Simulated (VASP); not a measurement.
# Dynamics of H3C2 at finite temperature, part 3 of 4

Wanted: temperature, pressure and structure of H3C2 along a short trajectory. The start is a cell from a database of measured crystal structures.

VASP 6.6.1; PBEsol; plane waves and PAW (C, H).

So far. Step 2 (Relax the host): The run ended after 16 ionic steps, 0.090 eV below its first step, once forces and stress met EDIFFG = -0.03.

## 3. Molecular dynamics

System of this step: H3C2. The structure is monoclinic, space group C2/m (No. 12). Conventional cell: a = 7.161 Å, b = 6.483 Å, c = 4.088 Å, α = 90.00°, β = 101.11°, γ = 90.00°. Nearest to C lie 3 H at 1.10 to 1.11 Å and 1 C at 1.45 Å. C has 2 C at 1.22 to 1.45 Å nearest. Nearest to H lie 1 C at 1.11 Å. H has 1 C at 1.10 Å nearest. Farther neighbours are not listed.

Few k-points, a looser threshold and, at fixed cell, a modest cutoff make many steps affordable, at some cost in the accuracy of forces and more in that of pressure. The electronic smearing is set to the highest ionic temperature of the stage, and to no less than 300 K.

The input, INCAR:

```
SYSTEM = H3C2
PREC = Normal
ENCUT = 340
EDIFF = 1E-04
NELM = 120
ISMEAR = -1
SIGMA = 0.0517
LREAL = Auto
ALGO = VeryFast
GGA = PS
NBANDS = 72
LWAVE = .FALSE.
LCHARG = .FALSE.
NCORE = 4
LASPH = .TRUE.
IBRION = 0
NSW = 250
POTIM = 0.5
TEBEG = 600
TEEND = 600
ISYM = 0
ISIF = 2
NELMIN = 4
MAXMIX = 40
NBLOCK = 1
RANDOM_SEED = 696076 0 0
NWRITE = 1
MDALGO = 1
ANDERSEN_PROB = 0
```

The input, POSCAR:

```
H3C2
1.0
   -0.7848730635      6.4825352056      4.0119545108
   -0.7848730635     -6.4825352056      4.0119545108
    7.9462612139      0.0000000000     -4.0168128724
C H
16 24
Direct
    0.7243344130      0.7243344130      0.7284983193
    0.2243344130      0.2243344130      0.7284983193
    0.2243344130      0.7243344130      0.2284983193
    0.7243344130      0.2243344130      0.2284983193
    0.2756655871      0.2756655871      0.2715016807
    0.7756655871      0.7756655871      0.2715016807
    0.7756655871      0.2756655871      0.7715016807
    0.2756655870      0.7756655870      0.7715016807
    0.9182569020      0.9182569020      0.9198858624
    0.4182569020      0.4182569020      0.9198858624
    0.4182569020      0.9182569019      0.4198858624
    0.9182569019      0.4182569020      0.4198858624
    0.0817430980      0.0817430980      0.0801141376
    0.5817430980      0.5817430980      0.0801141376
    0.5817430980      0.0817430980      0.5801141376
    0.0817430980      0.5817430980      0.5801141376
    0.2204098311      0.3583131820      0.3517284842
    0.7204098311      0.8583131820      0.3517284842
    0.7204098311      0.3583131820      0.8517284842
    0.2204098311      0.8583131820      0.8517284842
    0.6416868180      0.7795901689      0.6482715158
    0.1416868180      0.2795901689      0.6482715158
    0.1416868180      0.7795901689      0.1482715158
    0.6416868180      0.2795901689      0.1482715158
    0.7795901689      0.6416868180      0.6482715158
    0.2795901689      0.1416868180      0.6482715158
    0.2795901689      0.6416868180      0.1482715158
    0.7795901689      0.1416868180      0.1482715158
    0.3583131820      0.2204098311      0.3517284842
    0.8583131820      0.7204098311      0.3517284842
    0.8583131820      0.2204098311      0.8517284842
    0.3583131820      0.7204098311      0.8517284842
    0.5908678026      0.5908678026      0.7309542501
    0.0908678026      0.0908678026      0.7309542501
    0.0908678026      0.5908678026      0.2309542501
    0.5908678026      0.0908678026      0.2309542501
    0.4091321974      0.4091321974      0.2690457499
    0.9091321974      0.9091321974      0.2690457499
    0.9091321974      0.4091321974      0.7690457499
    0.4091321974      0.9091321974      0.7690457499
```

The input, KPOINTS:

```
Automatic mesh
0
Gamma
1 1 1
0 0 0
```

Potentials, in the order of the species: C and H (PBE family, release 64).

The run is started by

```bash
> mpirun -np 4 vasp_gam
```

Output:

```text
[banner, memory and clock lines left out]
running    4 mpi-ranks, on    1 nodes
 distrk:  each k-point on    4 cores,    1 groups
 distr:  one band on    4 cores,    1 groups

 POSCAR found type information on POSCAR C H
 POSCAR found :  2 types and      40 ions
 [... a notice as in an earlier step ...]

 LDA part: xc-table for (Slater+PW92), standard interpolation
 POSCAR, INCAR and KPOINTS ok, starting setup
 FFT: planning ... GRIDC
 FFT: planning ... GRID_SOFT
 FFT: planning ... GRID
 WAVECAR not read
 prediction of wavefunctions initialized - no I/O
 entering main loop
       N       E                     dE             d eps       ncg     rms          rms(c)
RMM:   1     0.906528516082E+03    0.90653E+03   -0.23000E+04    72   0.656E+02
RMM:   2     0.229228607793E+03   -0.67730E+03   -0.71300E+03    72   0.174E+02
RMM:   3     0.899555020852E+01   -0.22023E+03   -0.27540E+03    72   0.116E+02
RMM:   4    -0.158861862175E+03   -0.16786E+03   -0.12548E+03    72   0.884E+01
RMM:   5    -0.224069349171E+03   -0.65207E+02   -0.44898E+02    72   0.506E+01
RMM:   6    -0.246111262186E+03   -0.22042E+02   -0.16067E+02    72   0.325E+01
RMM:   7    -0.251472630968E+03   -0.53614E+01   -0.50100E+01    72   0.167E+01
RMM:   8    -0.253289425510E+03   -0.18168E+01   -0.16164E+01    72   0.956E+00
RMM:   9    -0.254035977605E+03   -0.74655E+00   -0.72588E+00   149   0.514E+00
RMM:  10    -0.254127310764E+03   -0.91333E-01   -0.84136E-01   153   0.220E+00
RMM:  11    -0.254141910361E+03   -0.14600E-01   -0.13559E-01   155   0.854E-01
RMM:  12    -0.254144707991E+03   -0.27976E-02   -0.27601E-02   145   0.363E-01    0.249E+01
RMM:  13    -0.234088070858E+03    0.20057E+02   -0.31965E+01   227   0.130E+01    0.129E+01
RMM:  14    -0.230696183311E+03    0.33919E+01   -0.69198E+00   192   0.605E+00    0.521E+00
RMM:  15    -0.230544681728E+03    0.15150E+00   -0.25987E-01   144   0.165E+00    0.969E-01
RMM:  16    -0.230564724491E+03   -0.20043E-01   -0.64085E-02   144   0.875E-01    0.340E-01
RMM:  17    -0.230569872701E+03   -0.51482E-02   -0.12564E-02   144   0.368E-01    0.134E-01
RMM:  18    -0.230569422671E+03    0.45003E-03   -0.19579E-03   144   0.145E-01    0.858E-02
RMM:  19    -0.230569571498E+03   -0.14883E-03   -0.61850E-04   130   0.750E-02    0.464E-02
RMM:  20    -0.230569608877E+03   -0.37378E-04   -0.15375E-04   105   0.374E-02
      1 T=   602. E= -.22753385E+03 F= -.23056961E+03 E0= -.23056961E+03  EK= 0.30358E+01 SP= 0.00E+00 SK= 0.00E+00
 bond charge predicted
       N       E                     dE             d eps       ncg     rms          rms(c)
RMM:   1    -0.230505390740E+03    0.64181E-01   -0.38591E+00   144   0.728E+00    0.607E-01
RMM:   2    -0.230517357393E+03   -0.11967E-01   -0.17099E-01   144   0.180E+00    0.386E-01
RMM:   3    -0.230518112716E+03   -0.75532E-03   -0.23907E-02   144   0.614E-01    0.190E-01
RMM:   4    -0.230518080359E+03    0.32357E-04   -0.36897E-03   144   0.225E-01    0.620E-02
RMM:   5    -0.230518187029E+03   -0.10667E-03   -0.12643E-03   146   0.118E-01    0.335E-02
RMM:   6    -0.230518178201E+03    0.88280E-05   -0.20963E-04   108   0.505E-02
      2 T=   592. E= -.22753287E+03 F= -.23051818E+03 E0= -.23051818E+03  EK= 0.29853E+01 SP= 0.00E+00 SK= 0.00E+00
[... from here on, the cycles between the ionic steps are left out ...]
      5 T=   448. E= -.22752244E+03 F= -.22978161E+03 E0= -.22978161E+03  EK= 0.22592E+01 SP= 0.00E+00 SK= 0.00E+00
      9 T=   337. E= -.22752069E+03 F= -.22922168E+03 E0= -.22922168E+03  EK= 0.17010E+01 SP= 0.00E+00 SK= 0.00E+00
     13 T=   376. E= -.22752844E+03 F= -.22942615E+03 E0= -.22942615E+03  EK= 0.18977E+01 SP= 0.00E+00 SK= 0.00E+00
     17 T=   285. E= -.22752176E+03 F= -.22895964E+03 E0= -.22895964E+03  EK= 0.14379E+01 SP= 0.00E+00 SK= 0.00E+00
     21 T=   340. E= -.22752300E+03 F= -.22923666E+03 E0= -.22923666E+03  EK= 0.17137E+01 SP= 0.00E+00 SK= 0.00E+00
     25 T=   470. E= -.22753208E+03 F= -.22989935E+03 E0= -.22989935E+03  EK= 0.23673E+01 SP= 0.00E+00 SK= 0.00E+00
     29 T=   344. E= -.22752049E+03 F= -.22925323E+03 E0= -.22925323E+03  EK= 0.17327E+01 SP= 0.00E+00 SK= 0.00E+00
     33 T=   339. E= -.22752360E+03 F= -.22923428E+03 E0= -.22923428E+03  EK= 0.17107E+01 SP= 0.00E+00 SK= 0.00E+00
     37 T=   364. E= -.22752973E+03 F= -.22936505E+03 E0= -.22936505E+03  EK= 0.18353E+01 SP= 0.00E+00 SK= 0.00E+00
     41 T=   234. E= -.22751817E+03 F= -.22869543E+03 E0= -.22869543E+03  EK= 0.11773E+01 SP= 0.00E+00 SK= 0.00E+00
     45 T=   337. E= -.22752834E+03 F= -.22922804E+03 E0= -.22922804E+03  EK= 0.16997E+01 SP= 0.00E+00 SK= 0.00E+00
     49 T=   370. E= -.22752871E+03 F= -.22939580E+03 E0= -.22939580E+03  EK= 0.18671E+01 SP= 0.00E+00 SK= 0.00E+00
     53 T=   251. E= -.22752022E+03 F= -.22878507E+03 E0= -.22878507E+03  EK= 0.12648E+01 SP= 0.00E+00 SK= 0.00E+00
     57 T=   296. E= -.22752586E+03 F= -.22901944E+03 E0= -.22901944E+03  EK= 0.14936E+01 SP= 0.00E+00 SK= 0.00E+00
     61 T=   296. E= -.22752868E+03 F= -.22902212E+03 E0= -.22902212E+03  EK= 0.14934E+01 SP= 0.00E+00 SK= 0.00E+00
     65 T=   218. E= -.22751800E+03 F= -.22861523E+03 E0= -.22861523E+03  EK= 0.10972E+01 SP= 0.00E+00 SK= 0.00E+00
     69 T=   362. E= -.22753135E+03 F= -.22935642E+03 E0= -.22935642E+03  EK= 0.18251E+01 SP= 0.00E+00 SK= 0.00E+00
     73 T=   339. E= -.22752477E+03 F= -.22923603E+03 E0= -.22923603E+03  EK= 0.17113E+01 SP= 0.00E+00 SK= 0.00E+00
     77 T=   288. E= -.22752285E+03 F= -.22897637E+03 E0= -.22897637E+03  EK= 0.14535E+01 SP= 0.00E+00 SK= 0.00E+00
     81 T=   314. E= -.22752739E+03 F= -.22911184E+03 E0= -.22911184E+03  EK= 0.15844E+01 SP= 0.00E+00 SK= 0.00E+00
     85 T=   237. E= -.22752546E+03 F= -.22871867E+03 E0= -.22871867E+03  EK= 0.11932E+01 SP= 0.00E+00 SK= 0.00E+00
     89 T=   195. E= -.22752006E+03 F= -.22850331E+03 E0= -.22850331E+03  EK= 0.98324E+00 SP= 0.00E+00 SK= 0.00E+00
     93 T=   322. E= -.22753080E+03 F= -.22915361E+03 E0= -.22915361E+03  EK= 0.16228E+01 SP= 0.00E+00 SK= 0.00E+00
     97 T=   286. E= -.22752281E+03 F= -.22896665E+03 E0= -.22896665E+03  EK= 0.14438E+01 SP= 0.00E+00 SK= 0.00E+00
    101 T=   302. E= -.22752428E+03 F= -.22904712E+03 E0= -.22904712E+03  EK= 0.15228E+01 SP= 0.00E+00 SK= 0.00E+00
    105 T=   338. E= -.22752864E+03 F= -.22923128E+03 E0= -.22923128E+03  EK= 0.17026E+01 SP= 0.00E+00 SK= 0.00E+00
    109 T=   237. E= -.22752340E+03 F= -.22872006E+03 E0= -.22872006E+03  EK= 0.11967E+01 SP= 0.00E+00 SK= 0.00E+00
    113 T=   210. E= -.22752458E+03 F= -.22858249E+03 E0= -.22858249E+03  EK= 0.10579E+01 SP= 0.00E+00 SK= 0.00E+00
    117 T=   229. E= -.22752654E+03 F= -.22868210E+03 E0= -.22868210E+03  EK= 0.11556E+01 SP= 0.00E+00 SK= 0.00E+00
    121 T=   208. E= -.22752284E+03 F= -.22857190E+03 E0= -.22857190E+03  EK= 0.10491E+01 SP= 0.00E+00 SK= 0.00E+00
    125 T=   268. E= -.22752509E+03 F= -.22887545E+03 E0= -.22887545E+03  EK= 0.13504E+01 SP= 0.00E+00 SK= 0.00E+00
    129 T=   303. E= -.22752745E+03 F= -.22905639E+03 E0= -.22905639E+03  EK= 0.15289E+01 SP= 0.00E+00 SK= 0.00E+00
    133 T=   264. E= -.22752191E+03 F= -.22885454E+03 E0= -.22885454E+03  EK= 0.13326E+01 SP= 0.00E+00 SK= 0.00E+00
    137 T=   318. E= -.22752874E+03 F= -.22913363E+03 E0= -.22913363E+03  EK= 0.16049E+01 SP= 0.00E+00 SK= 0.00E+00
    141 T=   284. E= -.22752423E+03 F= -.22895776E+03 E0= -.22895776E+03  EK= 0.14335E+01 SP= 0.00E+00 SK= 0.00E+00
    145 T=   264. E= -.22752363E+03 F= -.22885454E+03 E0= -.22885454E+03  EK= 0.13309E+01 SP= 0.00E+00 SK= 0.00E+00
    149 T=   311. E= -.22752596E+03 F= -.22909231E+03 E0= -.22909231E+03  EK= 0.15663E+01 SP= 0.00E+00 SK= 0.00E+00
    153 T=   300. E= -.22752618E+03 F= -.22903876E+03 E0= -.22903876E+03  EK= 0.15126E+01 SP= 0.00E+00 SK= 0.00E+00
    157 T=   270. E= -.22752239E+03 F= -.22888581E+03 E0= -.22888581E+03  EK= 0.13634E+01 SP= 0.00E+00 SK= 0.00E+00
    161 T=   320. E= -.22752815E+03 F= -.22914250E+03 E0= -.22914250E+03  EK= 0.16144E+01 SP= 0.00E+00 SK= 0.00E+00
    165 T=   297. E= -.22752280E+03 F= -.22902251E+03 E0= -.22902251E+03  EK= 0.14997E+01 SP= 0.00E+00 SK= 0.00E+00
    169 T=   334. E= -.22752486E+03 F= -.22920744E+03 E0= -.22920744E+03  EK= 0.16826E+01 SP= 0.00E+00 SK= 0.00E+00
    173 T=   377. E= -.22752600E+03 F= -.22942779E+03 E0= -.22942779E+03  EK= 0.19018E+01 SP= 0.00E+00 SK= 0.00E+00
    177 T=   360. E= -.22752479E+03 F= -.22934206E+03 E0= -.22934206E+03  EK= 0.18173E+01 SP= 0.00E+00 SK= 0.00E+00
    181 T=   342. E= -.22752566E+03 F= -.22925028E+03 E0= -.22925028E+03  EK= 0.17246E+01 SP= 0.00E+00 SK= 0.00E+00
    185 T=   295. E= -.22752617E+03 F= -.22901187E+03 E0= -.22901187E+03  EK= 0.14857E+01 SP= 0.00E+00 SK= 0.00E+00
    189 T=   228. E= -.22752211E+03 F= -.22867124E+03 E0= -.22867124E+03  EK= 0.11491E+01 SP= 0.00E+00 SK= 0.00E+00
    193 T=   276. E= -.22752500E+03 F= -.22891408E+03 E0= -.22891408E+03  EK= 0.13891E+01 SP= 0.00E+00 SK= 0.00E+00
    197 T=   317. E= -.22752624E+03 F= -.22912349E+03 E0= -.22912349E+03  EK= 0.15972E+01 SP= 0.00E+00 SK= 0.00E+00
    201 T=   316. E= -.22752309E+03 F= -.22911853E+03 E0= -.22911853E+03  EK= 0.15954E+01 SP= 0.00E+00 SK= 0.00E+00
    205 T=   362. E= -.22752866E+03 F= -.22935313E+03 E0= -.22935313E+03  EK= 0.18245E+01 SP= 0.00E+00 SK= 0.00E+00
    209 T=   305. E= -.22752418E+03 F= -.22906184E+03 E0= -.22906184E+03  EK= 0.15377E+01 SP= 0.00E+00 SK= 0.00E+00
    213 T=   267. E= -.22752424E+03 F= -.22887217E+03 E0= -.22887217E+03  EK= 0.13479E+01 SP= 0.00E+00 SK= 0.00E+00
    217 T=   279. E= -.22752481E+03 F= -.22892937E+03 E0= -.22892937E+03  EK= 0.14046E+01 SP= 0.00E+00 SK= 0.00E+00
    221 T=   286. E= -.22752453E+03 F= -.22896445E+03 E0= -.22896445E+03  EK= 0.14399E+01 SP= 0.00E+00 SK= 0.00E+00
    225 T=   326. E= -.22752418E+03 F= -.22916671E+03 E0= -.22916671E+03  EK= 0.16425E+01 SP= 0.00E+00 SK= 0.00E+00
    229 T=   383. E= -.22752923E+03 F= -.22946180E+03 E0= -.22946180E+03  EK= 0.19326E+01 SP= 0.00E+00 SK= 0.00E+00
    233 T=   334. E= -.22752317E+03 F= -.22920788E+03 E0= -.22920788E+03  EK= 0.16847E+01 SP= 0.00E+00 SK= 0.00E+00
    237 T=   353. E= -.22752622E+03 F= -.22930674E+03 E0= -.22930674E+03  EK= 0.17805E+01 SP= 0.00E+00 SK= 0.00E+00
    241 T=   364. E= -.22752616E+03 F= -.22936123E+03 E0= -.22936123E+03  EK= 0.18351E+01 SP= 0.00E+00 SK= 0.00E+00
    245 T=   335. E= -.22752412E+03 F= -.22921258E+03 E0= -.22921258E+03  EK= 0.16885E+01 SP= 0.00E+00 SK= 0.00E+00
    249 T=   359. E= -.22752577E+03 F= -.22933508E+03 E0= -.22933508E+03  EK= 0.18093E+01 SP= 0.00E+00 SK= 0.00E+00
Information: wavefunction orthogonal band   71  0.8759
 bond charge predicted
 prediction of wavefunctions
       N       E                     dE             d eps       ncg     rms          rms(c)
RMM:   1    -0.229403287398E+03   -0.68215E-01   -0.15329E-02   144   0.313E-01    0.262E-02
RMM:   2    -0.229403452577E+03   -0.16518E-03   -0.17391E-03   147   0.124E-01    0.791E-03
RMM:   3    -0.229403496291E+03   -0.43713E-04   -0.43055E-04   124   0.573E-02    0.705E-03
RMM:   4    -0.229403503732E+03   -0.74412E-05   -0.76128E-05   101   0.261E-02
    250 T=   372. E= -.22752738E+03 F= -.22940350E+03 E0= -.22940350E+03  EK= 0.18761E+01 SP= 0.00E+00 SK= 0.00E+00
 bond charge predicted
 prediction of wavefunctions
 wavefunctions rotated
```

The job ended after 24 min (4 MPI ranks of AMD EPYC 7R43, shared host; peak memory 0.39 GiB).

[end of part 3 of 4]

[Lines on the potential files, build, host, timing and source positions are cut from VASP's logs without a mark.]

[Logs are printed without paths, hosts, clocks, repeated set-up lines and the standing remarks that a program may print on its own settings, such as how far it seeks lower states.]

[Hosts, paths, dates, database ids (printed as entryN), source tags and the programs' standing remarks are cut or masked in the printed files.]

[Runs that stopped without an error message from VASP are left out.]
